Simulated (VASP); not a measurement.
# LaAg3 (Fm-3m) in VASP: single point with PBEsol

Aim: the single point of LaAg3 with PBEsol.

All numbers are computed with VASP 6.6.1; they aren't measurements. Logs are shortened: lines on timing, memory, paths and dates and some standing lists are left out, and cuts for length are marked.

### 1 The cell of the first run

The structure is cubic, space group Fm-3m (No. 225). The conventional cell has a = 7.141 Å, b = 7.141 Å, c = 7.141 Å, α = 90.00°, β = 90.00°, γ = 90.00°. La (site symmetry m-3m) has 14 Ag at 3.09 to 3.57 Å within 4.1 Å. Within 4.1 Å of Ag (site symmetry -43m) lie 4 La at 3.09 Å and 10 Ag at 3.09 to 3.57 Å. Within 4.1 Å of Ag (site symmetry m-3m) lie 8 Ag at 3.09 Å and 6 La at 3.57 Å.

### 2 Single point, PBEsol

File POSCAR:

```
LaAg3
1.0
    0.0000000000      3.5705117800      3.5705117800
    3.5705117800      0.0000000000      3.5705117800
    3.5705117800      3.5705117800      0.0000000000
La Ag
1 3
Direct
    0.0000000000      0.0000000000      0.0000000000
    0.2500000000      0.2500000000      0.2500000000
    0.7500000000      0.7500000000      0.7500000000
    0.5000000000      0.5000000000      0.5000000000
```

File INCAR.step1:

```
SYSTEM = LaAg3
PREC = Accurate
ENCUT = 470
EDIFF = 1E-6
ISMEAR = -1
SIGMA = 0.15
LREAL = .False.
LASPH = .True.
NELM = 200
ALGO = Normal
ISIF = 2
LWAVE = .False.
LCHARG = .True.
LMAXMIX = 6
GGA = PS
NBANDS = 42
GGA_COMPAT = .False.
NEDOS = 2001
LORBIT = 11
```

File KPOINTS.step1:

```
Automatic mesh
0
Gamma
  5 5 5
  0 0 0
```

File INCAR.step2:

```
SYSTEM = LaAg3
PREC = Accurate
ENCUT = 470
EDIFF = 1E-6
ISMEAR = -5
SIGMA = 0.15
LREAL = .False.
LASPH = .True.
NELM = 200
ALGO = Normal
ISIF = 2
LWAVE = .False.
LCHARG = .False.
LMAXMIX = 6
GGA = PS
LORBIT = 11
NBANDS = 42
NEDOS = 2001
ICHARG = 11
GGA_COMPAT = .False.
```

File KPOINTS.step2:

```
Automatic mesh
0
Gamma
  8 8 8
  0 0 0
```

Potentials or basis: VASP PAW PBE potentials, release 64 (La, Ag_sv_GW).

Launch:

```bash
cat potpaw_PBE.64/La/POTCAR potpaw_PBE.64/Ag_sv_GW/POTCAR > POTCAR
cp INCAR.step1 INCAR
cp KPOINTS.step1 KPOINTS
mpirun -np 1 vasp_std > vasp.out
cp INCAR.step2 INCAR
cp KPOINTS.step2 KPOINTS
mpirun -np 1 vasp_std > vasp.out
```

OUTCAR:

```text
SYSTEM = LaAg3
   PREC = Accurate
   ENCUT = 470
   EDIFF = 1E-6
   ISMEAR = -5
   LREAL = .False.
   LASPH = .True.
   NELM = 200
   ISIF = 2
   GGA = PS
   LORBIT = 11
   ICHARG = 11

 ion  position               nearest neighbor table
   1  0.000  0.000  0.000-   3 3.09   3 3.09   3 3.09   2 3.09   3 3.09   2 3.09   2 3.09   2 3.09

   2  0.250  0.250  0.250-   1 3.09   1 3.09   1 3.09   1 3.09
   3  0.750  0.750  0.750-   1 3.09   1 3.09   1 3.09   1 3.09
   4  0.500  0.500  0.500-

  LATTYP: Found a face centered cubic cell.
 ALAT       =     7.1410235600

  Lattice vectors:

 A1 = (   0.0000000000,   3.5705117800,   3.5705117800)
 A2 = (   3.5705117800,   0.0000000000,   3.5705117800)
 A3 = (   3.5705117800,   3.5705117800,   0.0000000000)

Analysis of symmetry for initial positions (statically):
=====================================================================
 Subroutine PRICEL returns:
 Original cell was already a primitive cell.

 Routine SETGRP: Setting up the symmetry group for a
 face centered cubic supercell.

 Subroutine GETGRP returns: Found 48 space group operations
 (whereof 48 operations were pure point group operations)
 out of a pool of 48 trial point group operations.

The static configuration has the point symmetry O_h .

Analysis of symmetry for dynamics (positions and initial velocities):
=====================================================================
 Subroutine PRICEL returns:
 Original cell was already a primitive cell.

 Routine SETGRP: Setting up the symmetry group for a
 face centered cubic supercell.

 Subroutine GETGRP returns: Found 48 space group operations
 (whereof 48 operations were pure point group operations)
 out of a pool of 48 trial point group operations.

The dynamic configuration has the point symmetry O_h .

 Subroutine INISYM returns: Found 48 space group operations
 (whereof 48 operations are pure point group operations),
 and found     1 'primitive' translations

----------------------------------------------------------------------------------------

                                     Primitive cell

  volume of cell :      91.0377

  direct lattice vectors                    reciprocal lattice vectors
     0.000000000  3.570511780  3.570511780    -0.140035947  0.140035947  0.140035947
     3.570511780  0.000000000  3.570511780     0.140035947 -0.140035947  0.140035947
     3.570511780  3.570511780  0.000000000     0.140035947  0.140035947 -0.140035947

  length of vectors
     5.049466184  5.049466184  5.049466184     0.242549376  0.242549376  0.242549376

  position of ions in fractional coordinates (direct lattice)
     0.000000000  0.000000000  0.000000000
     0.250000000  0.250000000  0.250000000
     0.750000000  0.750000000  0.750000000
     0.500000000  0.500000000  0.500000000

  ion indices of the primitive-cell ions
   primitive index   ion index
                 1           1
                 2           2
                 3           3
                 4           4

----------------------------------------------------------------------------------------

 KPOINTS: Automatic mesh

Automatic generation of k-mesh.
 Grid dimensions read from file:
 generate k-points for:    8    8    8

 Generating k-lattice:

  Cartesian coordinates                     Fractional coordinates (reciprocal lattice)
    -0.017504493  0.017504493  0.017504493     0.125000000  0.000000000  0.000000000
     0.017504493 -0.017504493  0.017504493     0.000000000  0.125000000  0.000000000
     0.017504493  0.017504493 -0.017504493     0.000000000  0.000000000  0.125000000

  Length of vectors
     0.030318672  0.030318672  0.030318672

  Shift w.r.t. Gamma in fractional coordinates (k-lattice)
     0.000000000  0.000000000  0.000000000

 TETIRR: Found     76 inequivalent tetrahedra from     3072

 Subroutine IBZKPT returns following result:
 ===========================================

 Found     29 irreducible k-points:

 Following reciprocal coordinates:
            Coordinates               Weight
  0.000000  0.000000  0.000000      1.000000
  0.125000  0.000000  0.000000      8.000000
  0.250000  0.000000  0.000000      8.000000
  0.375000  0.000000  0.000000      8.000000
  0.500000  0.000000  0.000000      4.000000
  0.125000  0.125000  0.000000      6.000000
[... 16 lines left out ...]
  0.500000  0.250000  0.125000     48.000000
 -0.375000  0.250000  0.125000     24.000000
 [... further k-points ...]
   k-points           NKPTS =     29   k-points in BZ     NKDIM =     29   number of bands    NBANDS=     42
   number of dos      NEDOS =   2001   number of ions     NIONS =      4
   total plane-waves  NPLWV =  46656
   dimension x,y,z NGX =    36 NGY =   36 NGZ =   36
   dimension x,y,z NGXF=    72 NGYF=   72 NGZF=   72
   ions per type =               1   3
   NGX,Y,Z   is equivalent  to a cutoff of  11.85, 11.85, 11.85 a.u.
   NGXF,Y,Z  is equivalent  to a cutoff of  23.70, 23.70, 23.70 a.u.
 SYSTEM =  LaAg3
   PREC   = accura    normal or accurate (medium, high low for compatibility)
   ISTART =      0    job   : 0-new  1-cont  2-samecut
   ICHARG =     11    charge: 1-file 2-atom 10-const
   ISPIN  =      1    spin polarized calculation?
   LNONCOLLINEAR =      F non collinear calculations
   LSORBIT =      F    spin-orbit coupling
   LASPH  =      T    aspherical Exc in radial PAW
   ENCUT  =  470.0 eV  34.54 Ry    5.88 a.u.   8.93  8.93  8.93*2*pi/ulx,y,z
   NELM   =    200;   NELMIN=  2; NELMDL=  0     # of ELM steps
   EDIFF  = 0.1E-05   stopping-criterion for ELM
   LREAL  =      F    real-space projection
   EDIFFG = 0.1E-04   stopping-criterion for IOM
   NSW    =      0    number of steps for IOM
   IBRION =     -1    ionic relax: 0-MD 1-quasi-New 2-CG
   NFREE  =      0    steps in history (QN), initial steepest desc. (CG)
   ISIF   =      2    stress and relaxation
   ISYM   =      2    0-nonsym 1-usesym 2-fastsym
   POTIM  = 0.5000    time-step for ionic-motion
   TEBEG  =    0.0;   TEEND  =   0.0 temperature during run
   PSTRESS=    0.0 pullay stress
   NELECT =      68.0000    total number of electrons
   NUPDOWN=      -1.0000    fix difference up-down
   EMIN   =  10.00;   EMAX   =-10.00  energy-range for DOS
   EFERMI =   0.00;   METHOD = LEGACY
   ISMEAR =    -5;   SIGMA  =   0.15  broadening in eV -4-tet -1-fermi 0-gaus
   EFERMI_NEDOS =   21; number of points for ismear=-14 and -15
   IALGO  =     38    algorithm
   IMIX   =      4    mixing-type and parameters
     AMIX     =   0.40;   BMIX     =  1.00
     AMIX_MAG =   1.60;   BMIX_MAG =  1.00
  volume/ion in A,a.u.               =      22.76       153.59
  Fermi-wavevector in a.u.,A,eV,Ry     =   1.485379  2.806960 30.019232  2.206351
  Thomas-Fermi vector in A             =   2.598798
   LORBIT       =     11    0 simple, 1 ext, 2 COOP (PROOUT), +10 PAW based schemes
   GGA     = PS    functional components
   LHFCALC =     F    Hartree Fock is set to
   AEXX    =    0.0000 exact exchange contribution
   IVDW    =     0    specifies the selected vdW correction
   LEPSILON=     F    determine dielectric tensor
   LRPA    =     F    only Hartree local field effects (RPA)
 non-spin polarized calculation
 Fermi weights with tetrahedron method with Bloechl corrections
  energy-cutoff  :      470.00
  volume of cell :       91.04
 maximum number of plane-waves:      2148

 number of electron      68.0000031 magnetization

 Free energy of the ion-electron system (eV)
  ---------------------------------------------------
  ext. energy  EPLUGINS =         0.00000000
  ---------------------------------------------------
  free energy    TOTEN  =        -9.64711183 eV

  energy without entropy =       -9.64711183  energy(sigma->0) =       -9.64711183

 E-fermi :   7.0529     XC(G=0): -11.3071

 val. band max:        7.1520804356   @ k =   0.5000   0.0000   0.0000
 cond. band min:       6.9529786819   @ k =  -0.3750   0.5000   0.1250
 fundamental gap:     -0.1991017537
 Fermi energy:         7.0528502952

 k-point     1 :       0.0000    0.0000    0.0000
  band No.  band energies     occupation
      1     -85.1250      2.00000
      2     -85.1248      2.00000
      3     -84.6986      2.00000
      4     -48.6134      2.00000
      5     -48.6134      2.00000
      6     -48.6134      2.00000
[... 34 lines left out ...]
     41       9.0375      0.00000
     42       9.0387      0.00000

 k-point     2 :       0.1250    0.0000    0.0000
  band No.  band energies     occupation
      1     -85.1251      2.00000
      2     -85.1247      2.00000
      3     -84.6986      2.00000
      4     -48.6133      2.00000
      5     -48.6133      2.00000
      6     -48.6128      2.00000
[... 34 lines left out ...]
     41       9.0506      0.00000
     42       9.0516      0.00000

 k-point     3 :       0.2500    0.0000    0.0000
  band No.  band energies     occupation
      1     -85.1251      2.00000
      2     -85.1247      2.00000
      3     -84.6986      2.00000
      4     -48.6123      2.00000
      5     -48.6123      2.00000
      6     -48.6120      2.00000
[... 34 lines left out ...]
     41       9.0865      0.00000
     42       9.0920      0.00000

 k-point     4 :       0.3750    0.0000    0.0000
  band No.  band energies     occupation
      1     -85.1250      2.00000
      2     -85.1248      2.00000
      3     -84.6986      2.00000
      4     -48.6119      2.00000
      5     -48.6116      2.00000
      6     -48.6116      2.00000
[... 844 lines left out ...]
     41       9.1050      0.00000
     42       9.1362      0.00000

 k-point    23 :       0.5000    0.2500    0.1250
  band No.  band energies     occupation
      1     -85.1249      2.00000
      2     -85.1248      2.00000
      3     -84.6986      2.00000
      4     -48.6138      2.00000
      5     -48.6121      2.00000
      6     -48.6121      2.00000
[... 34 lines left out ...]
     41       9.0993      0.00000
     42       9.1281      0.00000

 k-point    24 :      -0.3750    0.2500    0.1250
  band No.  band energies     occupation
      1     -85.1249      2.00000
      2     -85.1249      2.00000
      3     -84.6986      2.00000
      4     -48.6133      2.00000
      5     -48.6128      2.00000
      6     -48.6111      2.00000
[... 34 lines left out ...]
     41       9.0660      0.00000
     42       9.0785      0.00000

 [... further k-points ...]
[... 5 lines left out ...]
  --------------------------------------------------------------------------------------
  -------------------------------------------------------------------------------------
  Total       -2.6912597     -2.6912597     -2.6912597     -0.0000000      0.0000000     -0.0000000
  in kB      -47.3636089    -47.3636089    -47.3636089     -0.0000000      0.0000000     -0.0000000
  external PRESSURE =     -47.3636089 kB  Pullay stress =       0.0000000 kB

 VOLUME and BASIS-vectors are now :
 -----------------------------------------------------------------------------
  energy-cutoff  :      470.00
  volume of cell :       91.04
      direct lattice vectors                 reciprocal lattice vectors
     0.000000000  3.570511780  3.570511780    -0.140035947  0.140035947  0.140035947
     3.570511780  0.000000000  3.570511780     0.140035947 -0.140035947  0.140035947
     3.570511780  3.570511780  0.000000000     0.140035947  0.140035947 -0.140035947

 POSITION                                       TOTAL-FORCE (eV/Angst)
 -----------------------------------------------------------------------------------
      0.00000      0.00000      0.00000        -0.000000      0.000000      0.000000
      1.78526      1.78526      1.78526        -0.000000      0.000000     -0.000000
      5.35577      5.35577      5.35577         0.000000     -0.000000     -0.000000
      3.57051      3.57051      3.57051        -0.000000      0.000000      0.000000
 -----------------------------------------------------------------------------------
    total drift:                                0.000000      0.000000      0.000000

  FREE ENERGIE OF THE ION-ELECTRON SYSTEM (eV)
  ---------------------------------------------------
  free  energy   TOTEN  =        -9.6471118346 eV

  energy  without entropy=       -9.6471118346  energy(sigma->0) =       -9.64711183

 total charge

# of ion       s       p       d       f       tot
--------------------------------------------------
    1        2.048   5.618   0.734   0.110   8.509
    2        2.256   6.060   8.430   0.002  16.749
    3        2.256   6.060   8.430   0.002  16.749
    4        2.200   6.063   8.449   0.002  16.715
--------------------------------------------------
tot          8.761  23.801  26.043   0.116  58.721
```

It took 2.2 min on 1 thread of AMD EPYC 9R45 (Zen 5), shared host; peak memory 0.24 GiB.

Results:

* Valence electrons inside the program's atomic spheres: La 8.51; Ag 16.75, 16.71 (each value once)

Caveat: the PAW data sets were made with another functional, which shifts forces and pressure a little; spin-orbit coupling is left out, which moves the levels of the heavy elements.
